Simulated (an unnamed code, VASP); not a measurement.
# Cross-check of BaBr2 between VASP and the unnamed code

One calculation is typed for both programs; each brings its own data sets. How far apart do they land? The cell is taken from a series of runs on this material, whose earlier steps may have relaxed, scaled, displaced or heated it; both programs get it as it stands.

Calculated with the unnamed code; plane waves, with VASP 6.6.1 beside it; HSE06.

### 1. Starting point

Symmetry: Pnma, No. 62, orthorhombic system. The conventional cell has a = 8.276 Å, b = 4.960 Å, c = 9.926 Å, α = 90.00°, β = 90.00°, γ = 90.00°. Ba has 9 Br at 3.23 to 3.81 Å nearest. Br has 5 Ba at 3.33 to 3.81 Å nearest. Br has 4 Ba at 3.23 to 3.29 Å nearest. Farther neighbours and most contacts between anions are not listed.

Structure file:

```cif
data_structure
_symmetry_space_group_name_H-M 'Pnma'
_symmetry_Int_Tables_number 62
_cell_length_a 8.2756
_cell_length_b 4.9599
_cell_length_c 9.9264
_cell_angle_alpha 90.000
_cell_angle_beta 90.000
_cell_angle_gamma 90.000
_cell_volume 407.44
loop_
_atom_site_label
_atom_site_type_symbol
_atom_site_symmetry_multiplicity
_atom_site_Wyckoff_symbol
_atom_site_fract_x
_atom_site_fract_y
_atom_site_fract_z
_atom_site_occupancy
Ba1 Ba 4 c 0.75328 0.75000 0.88606 1
Br1 Br 4 c 0.97648 0.75000 0.16570 1
Br2 Br 4 c 0.85841 0.75000 0.57303 1
```

### 2. VASP: single point, HSE06

A single point takes one fixed geometry, so differences don't come from the geometry; what else differs is listed under the comparison.

Lines of VASP's logs that name or quote its potential files are left out.

The run reads the wave functions of an earlier VASP run, which isn't shown here.

File INCAR:

```
SYSTEM = BaBr2
PREC = Accurate
ENCUT = 400
EDIFF = 1E-06
NELM = 100
ISMEAR = 0
SIGMA = 0.01
LREAL = .FALSE.
ALGO = Normal
LHFCALC = .TRUE.
AEXX = 0.25
GGA = PE
HFSCREEN = 0.208
LASPH = .TRUE.
NBANDS = 60
PRECFOCK = Fast
LORBIT = 11
LWAVE = .FALSE.
LCHARG = .FALSE.
NCORE = 8
ISIF = 2
```

File POSCAR:

```
BaBr2
1.0
    8.2756000000      0.0000000000      0.0000000000
    0.0000000000      4.9599000000      0.0000000000
    0.0000000000      0.0000000000      9.9264000000
Ba Br
4 8
Direct
    0.7532762759      0.7500000000      0.8860647586
    0.7467237241      0.2500000000      0.3860647586
    0.2532762759      0.7500000000      0.6139352414
    0.2467237241      0.2500000000      0.1139352414
    0.9764763801      0.7500000000      0.1657016335
    0.5235236199      0.2500000000      0.6657016335
    0.4764763801      0.7500000000      0.3342983665
    0.0235236199      0.2500000000      0.8342983665
    0.8584144874      0.7500000000      0.5730283004
    0.6415855126      0.2500000000      0.0730283004
    0.3584144874      0.7500000000      0.9269716996
    0.1415855126      0.2500000000      0.4269716996
```

File KPOINTS:

```
Automatic mesh
0
Gamma
2 3 2
0 0 0
```

Potentials, in the order of the species: Ba_sv and Br (PBE family, release 64).

The run is started by

```console
$ mpirun -np 8 vasp_std
```

Numbers of over 12 decimals in the logs are rounded to 6 here.

Output:

```text
[banner, memory and clock lines left out]
running    8 mpi-ranks, on    1 nodes
 distrk:  each k-point on    8 cores,    1 groups
 distr:  one band on    8 cores,    1 groups

 POSCAR found type information on POSCAR BaBr
 POSCAR found :  2 types and      12 ions
|                                                                             |
|           W    W    AA    RRRRR   N    N  II  N    N   GGGG   !!!           |
|           W    W   A  A   R    R  NN   N  II  NN   N  G    G  !!!           |
|           W    W  A    A  R    R  N N  N  II  N N  N  G       !!!           |
|           W WW W  AAAAAA  RRRRR   N  N N  II  N  N N  G  GGG   !            |
|           WW  WW  A    A  R   R   N   NN  II  N   NN  G    G                |
|           W    W  A    A  R    R  N    N  II  N    N   GGGG   !!!           |
|                                                                             |
|     For optimal performance we recommend to set                             |
|       NCORE = 2 up to number-of-cores-per-socket                            |
|     NCORE specifies how many cores store one orbital (NPAR=cpu/NCORE).      |
|     This setting can greatly improve the performance of VASP for DFT.       |
|     The default, NCORE=1 might be grossly inefficient on modern             |
|     multi-core architectures or massively parallel machines. Do your        |
|     Unfortunately you need to use the default for GW and RPA                |
|     calculations (for HF NCORE is supported but not extensively tested      |
|     yet).                                                                   |
|                                                                             |

 LDA part: xc-table for (Slater+PW92), standard interpolation
 found WAVECAR, reading the header
 POSCAR, INCAR and KPOINTS ok, starting setup
 FFT: planning ... GRIDC
 FFT: planning ... GRID_SOFT
 FFT: planning ... GRID
 reading WAVECAR
 the WAVECAR file was read successfully
 initial charge from wavefunction
 entering main loop
       N       E                     dE             d eps       ncg     rms          rms(c)
DAV:   1    -0.545096872689E+02   -0.54510E+02   -0.13264E+00  1052   0.434E+00    0.145E+00
DAV:   2    -0.545291306622E+02   -0.19443E-01   -0.10769E-01  1320   0.101E+00    0.781E-01
DAV:   3    -0.545230118989E+02    0.61188E-02   -0.67967E-03  1088   0.287E-01    0.486E-01
DAV:   4    -0.545211820402E+02    0.18299E-02   -0.39705E-03  1088   0.188E-01    0.305E-01
DAV:   5    -0.545207982373E+02    0.38380E-03   -0.10750E-03  1288   0.910E-02    0.184E-01
DAV:   6    -0.545206766536E+02    0.12158E-03   -0.17567E-04  1196   0.412E-02    0.106E-01
DAV:   7    -0.545206331875E+02    0.43466E-04   -0.44991E-05  1212   0.222E-02    0.609E-02
DAV:   8    -0.545206191448E+02    0.14043E-04   -0.13373E-05  1180   0.129E-02    0.350E-02
DAV:   9    -0.545206150843E+02    0.40606E-05   -0.49109E-06  1096   0.803E-03    0.203E-02
DAV:  10    -0.545206141548E+02    0.92950E-06   -0.16614E-06   740   0.500E-03
   1 F= -.54520614E+02 E0= -.54520614E+02  d E =-.377766E-18
```

From OUTCAR (step 2):

```text
ion  position               nearest neighbor table
   1  0.753  0.750  0.886-   9 3.23  10 3.23  10 3.23  11 3.29   5 3.33   8 3.38   8 3.38
   2  0.747  0.250  0.386-  10 3.23   9 3.23   9 3.23  12 3.29   6 3.33   7 3.38   7 3.38
   3  0.253  0.750  0.614-  11 3.23  12 3.23  12 3.23   9 3.29   7 3.33   6 3.38   6 3.38
   4  0.247  0.250  0.114-  12 3.23  11 3.23  11 3.23  10 3.29   8 3.33   5 3.38   5 3.38
   5  0.976  0.750  0.166-   1 3.33   4 3.38   4 3.38
   6  0.524  0.250  0.666-   2 3.33   3 3.38   3 3.38
   7  0.476  0.750  0.334-   3 3.33   2 3.38   2 3.38
   8  0.024  0.250  0.834-   4 3.33   1 3.38   1 3.38
   9  0.858  0.750  0.573-   1 3.23   2 3.23   2 3.23   3 3.29
  10  0.642  0.250  0.073-   2 3.23   1 3.23   1 3.23   4 3.29
  11  0.358  0.750  0.927-   3 3.23   4 3.23   4 3.23   1 3.29
  12  0.142  0.250  0.427-   4 3.23   3 3.23   3 3.23   2 3.29

  LATTYP: Found a simple orthorhombic cell.
 ALAT       =     4.9599000000
 B/A-ratio  =     1.6685013811
 C/A-ratio  =     2.0013306720

 Subroutine GETGRP returns: Found  8 space group operations
 (whereof  2 operations were pure point group operations)

The static configuration has the point symmetry S_2 .
 The point group associated with its full space group is D_2h.

 Found      8 irreducible k-points:

   k-points           NKPTS =      8   k-points in BZ     NKDIM =     12   number of bands    NBANDS=     60

   dimension x,y,z NGX =    54 NGY =   32 NGZ =   70
   dimension x,y,z NGXF=   108 NGYF=   64 NGZF=  140

   ENCUT  =  400.0 eV  29.40 Ry    5.42 a.u.  13.50  8.09 16.19*2*pi/ulx,y,z

   NELECT =      96.0000    total number of electrons

 k-points in reciprocal lattice and weights: Automatic mesh
   0.00000000  0.00000000  0.00000000       0.083
   0.50000000  0.00000000  0.00000000       0.083
   0.00000000  0.33333333  0.00000000       0.167
   0.50000000  0.33333333  0.00000000       0.167
   0.00000000  0.00000000  0.50000000       0.083
   0.50000000  0.00000000  0.50000000       0.083
   0.00000000  0.33333333  0.50000000       0.167
   0.50000000  0.33333333  0.50000000       0.167

  exchange ACFDT corr.  =         0.00000000  see jH, gK, PRB 81, 115126

 average (electrostatic) potential at core
       1 -34.3324       2 -34.3324       3 -34.3324       4 -34.3324       5 -59.6459
       6 -59.6459       7 -59.6459       8 -59.6459       9 -59.7752      10 -59.7752
      11 -59.7752      12 -59.7752

 E-fermi :  -0.4831

 k-point     1 :       0.0000    0.0000    0.0000
  band No.  band energies     occupation
    ...
     44      -0.8741      2.00000
     45      -0.8151      2.00000
     46      -0.5544      2.00000
     47      -0.5469      2.00000
     48      -0.5421      2.00000
     49       4.9168      0.00000
     50       5.2801      0.00000
     51       5.4736      0.00000
     52       5.5041      0.00000
     53       5.9839      0.00000
    ...

 k-point     2 :       0.5000    0.0000    0.0000
  band No.  band energies     occupation
    ...
     44      -0.9325      2.00000
     45      -0.8596      2.00000
     46      -0.8596      2.00000
     47      -0.6618      2.00000
     48      -0.6618      2.00000
     49       5.4265      0.00000
     50       5.4265      0.00000
     51       6.0221      0.00000
     52       6.0221      0.00000
     53       6.2798      0.00000
    ...

 k-point     3 :       0.0000    0.3333    0.0000
  band No.  band energies     occupation
    ...
     44      -0.9940      2.00000
     45      -0.9581      2.00000
     46      -0.8663      2.00000
     47      -0.8573      2.00000
     48      -0.7017      2.00000
     49       5.6383      0.00000
     50       5.7693      0.00000
     51       5.9434      0.00000
     52       6.3019      0.00000
     53       6.3743      0.00000
    ...

  Total        2.5993007      2.9393914      2.8216537     -0.0000000      0.0000000      0.0000000
  in kB       10.2212245     11.5585622     11.0955825     -0.0000000      0.0000000      0.0000000
  external PRESSURE =      10.9584564 kB  Pullay stress =       0.0000000 kB

  energy-cutoff  :      400.00
  volume of cell :      407.44
      direct lattice vectors                 reciprocal lattice vectors
     8.275600000  0.000000000  0.000000000     0.120837160  0.000000000  0.000000000
     0.000000000  4.959900000  0.000000000     0.000000000  0.201616968  0.000000000
     0.000000000  0.000000000  9.926400000     0.000000000  0.000000000  0.100741457

 POSITION                                       TOTAL-FORCE (eV/Angst)
 -----------------------------------------------------------------------------------
      6.23381      3.71992      8.79543        -0.005431      0.000000     -0.040583
      6.17959      1.23998      3.83223         0.005431      0.000000     -0.040583
      2.09601      3.71992      6.09417        -0.005431     -0.000000      0.040583
      2.04179      1.23998      1.13097         0.005431      0.000000      0.040583
      8.08093      3.71992      1.64482        -0.020977      0.000000      0.051942
      4.33247      1.23998      6.60802         0.020977      0.000000      0.051942
      3.94313      3.71992      3.31838        -0.020977     -0.000000     -0.051942
      0.19467      1.23998      8.28158         0.020977      0.000000     -0.051942
      7.10389      3.71992      5.68811        -0.008987      0.000000      0.008633
      5.30951      1.23998      0.72491         0.008987      0.000000      0.008633
      2.96609      3.71992      9.20149        -0.008987     -0.000000     -0.008633
      1.17171      1.23998      4.23829         0.008987     -0.000000     -0.008633
 -----------------------------------------------------------------------------------
    total drift:                               -0.000000      0.000001     -0.000000

  FREE ENERGIE OF THE ION-ELECTRON SYSTEM (eV)
  ---------------------------------------------------
  free  energy   TOTEN  =       -54.5206141548 eV

  energy  without entropy=      -54.5206141548  energy(sigma->0) =      -54.52061415

 total charge
# of ion       s       p       d       tot
------------------------------------------
    1        1.996   5.623   0.196   7.815
    2        1.996   5.623   0.196   7.815
    3        1.996   5.623   0.196   7.815
    4        1.996   5.623   0.196   7.815
    5        1.598   3.326   0.003   4.927
    6        1.598   3.326   0.003   4.927
    7        1.598   3.326   0.003   4.927
    8        1.598   3.326   0.003   4.927
    9        1.600   3.357   0.005   4.962
   10        1.600   3.357   0.005   4.962
   11        1.600   3.357   0.005   4.962
   12        1.600   3.357   0.005   4.962
--------------------------------------------------
tot         20.772  49.223   0.818  70.814

[... 3 further parts left out ...]
```

The k-mesh is coarse for exact exchange; levels may shift by about 0.1 eV on a finer one. Harder data sets than Ba_sv exist (the GW ones), and pressures, volumes and forces can shift noticeably with them.

[end of part 1 of 2]

[Lines on the potential files, build, host, timing and source positions are cut from VASP's logs without a mark.]

[Logs are printed without paths, hosts, clocks, repeated set-up lines and the standing remarks that a program may print on its own settings, such as how far it seeks lower states.]

[Hosts, paths, dates, database ids (printed as entryN), source tags and the programs' standing remarks are cut or masked in the printed files.]

[VASP runs that did not converge can be left out without a line of their own.]
